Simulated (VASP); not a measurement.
A run of VASP 6.6.1 is set up as follows.

INCAR

```
ALGO = Fast ; EDIFF = 1E-6
ENCUT = 520 ; GGA = PE
ISIF = 2 ; ISMEAR = -1
LASPH = True ; LCHARG = False
LREAL = Auto ; LWAVE = False
NBANDS = 100 ; NELECT = 160.0
NELM = 100 ; PREC = Accurate
SIGMA = 0.01
```

The input KPOINTS:

```
k-points
0
Gamma
  3 3 3
```

Contents of POSCAR:

```
Sb8AsO19
1.0
    0.0000000000      5.1100000000      5.1100000000
    5.1100000000      0.0000000000      5.1100000000
    5.1100000000      5.1100000000      0.0000000000
Sb As O
8 1 19
Direct
    0.8994518510      0.8683854649      0.8683854649
    0.8772864555      0.3826877765      0.3826877765
    0.8975207279      0.8162054624      0.3887530817
    0.3728358842      0.8836534116      0.3706748201
    0.3637772193      0.8683854649      0.8683854649
    0.3573379915      0.3826877765      0.3826877765
    0.8975207279      0.3887530817      0.8162054624
    0.3728358842      0.3706748201      0.8836534116
    0.7434270328      0.2565729672      0.2565729672
    0.4125255039      0.0532494158      0.4735106343
    0.2940229021      0.7059770979      0.7059770979
    0.0607144460      0.4735106343      0.0532494158
    0.2987516229      0.7153905631      0.2894441392
    0.4125255039      0.4735106343      0.0532494158
    0.6964136749      0.2894441392      0.7153905631
    0.0607144460      0.0532494158      0.4735106343
    0.4510038980      0.0489961020      0.0489961020
    0.2987516229      0.2894441392      0.7153905631
    0.0452800688      0.4547199312      0.4547199312
    0.6964136749      0.7153905631      0.2894441392
    0.0355035646      0.1255065906      0.1255065906
    0.7134832542      0.1255065906      0.1255065906
    0.0626502999      0.1029101781      0.7717892221
    0.0626502999      0.7717892221      0.1029101781
    0.6808675911      0.6531059175      0.6531059175
    0.0129205740      0.6531059175      0.6531059175
    0.7114066389      0.5451518180      0.0320349042
    0.7114066389      0.0320349042      0.5451518180
```

Potentials or basis: VASP PAW PBE potentials, release 64 (Sb, As, O).

Command:

```console
$ cat potpaw_PBE.64/Sb/POTCAR potpaw_PBE.64/As/POTCAR potpaw_PBE.64/O/POTCAR > POTCAR
$ mpirun -np 1 vasp_std > vasp.out
```

**Question.** Predict the band gap on the k mesh.

**Answer.** 0.78 eV, direct.

**Question.** Predict the largest force.

**Answer.** 0.302 eV/Å.

Forces on the atoms (eV/Å):
```
Sb  -0.031  0.000  0.000
Sb  -0.026 -0.084 -0.084
Sb  -0.066  0.055 -0.055
Sb  -0.046  0.063 -0.063
Sb  -0.031  0.000  0.000
Sb  -0.026  0.084  0.084
Sb  -0.066 -0.055  0.055
Sb  -0.046 -0.063  0.063
As   0.302  0.000  0.000
O    0.088  0.093  0.037
O    0.064  0.000  0.000
O    0.088 -0.093 -0.037
O   -0.034 -0.100 -0.060
O    0.088  0.037  0.093
O   -0.034  0.100  0.060
O    0.088 -0.037 -0.093
O   -0.117  0.000  0.000
O   -0.034 -0.060 -0.100
O    0.244  0.000  0.000
O   -0.034  0.060  0.100
O   -0.224  0.129  0.129
O   -0.224 -0.129 -0.129
O   -0.148  0.066 -0.066
O   -0.148 -0.066  0.066
O    0.010  0.003  0.003
O    0.010 -0.003 -0.003
O    0.176 -0.085  0.085
O    0.176  0.085 -0.085
```

Caveat: the cell carries a net charge on a neutralising background, which shifts energy and pressure; the cell is charged against a uniform background, so pressure and absolute levels hang on convention; spin-orbit coupling is left out, which moves the levels of the heavy elements.

Cost: the PBE single point behind this (28 atoms in its input) took 4.1 min of wall time on one MPI rank of AMD EPYC 9R45 (Zen 5). The host was shared with other jobs.
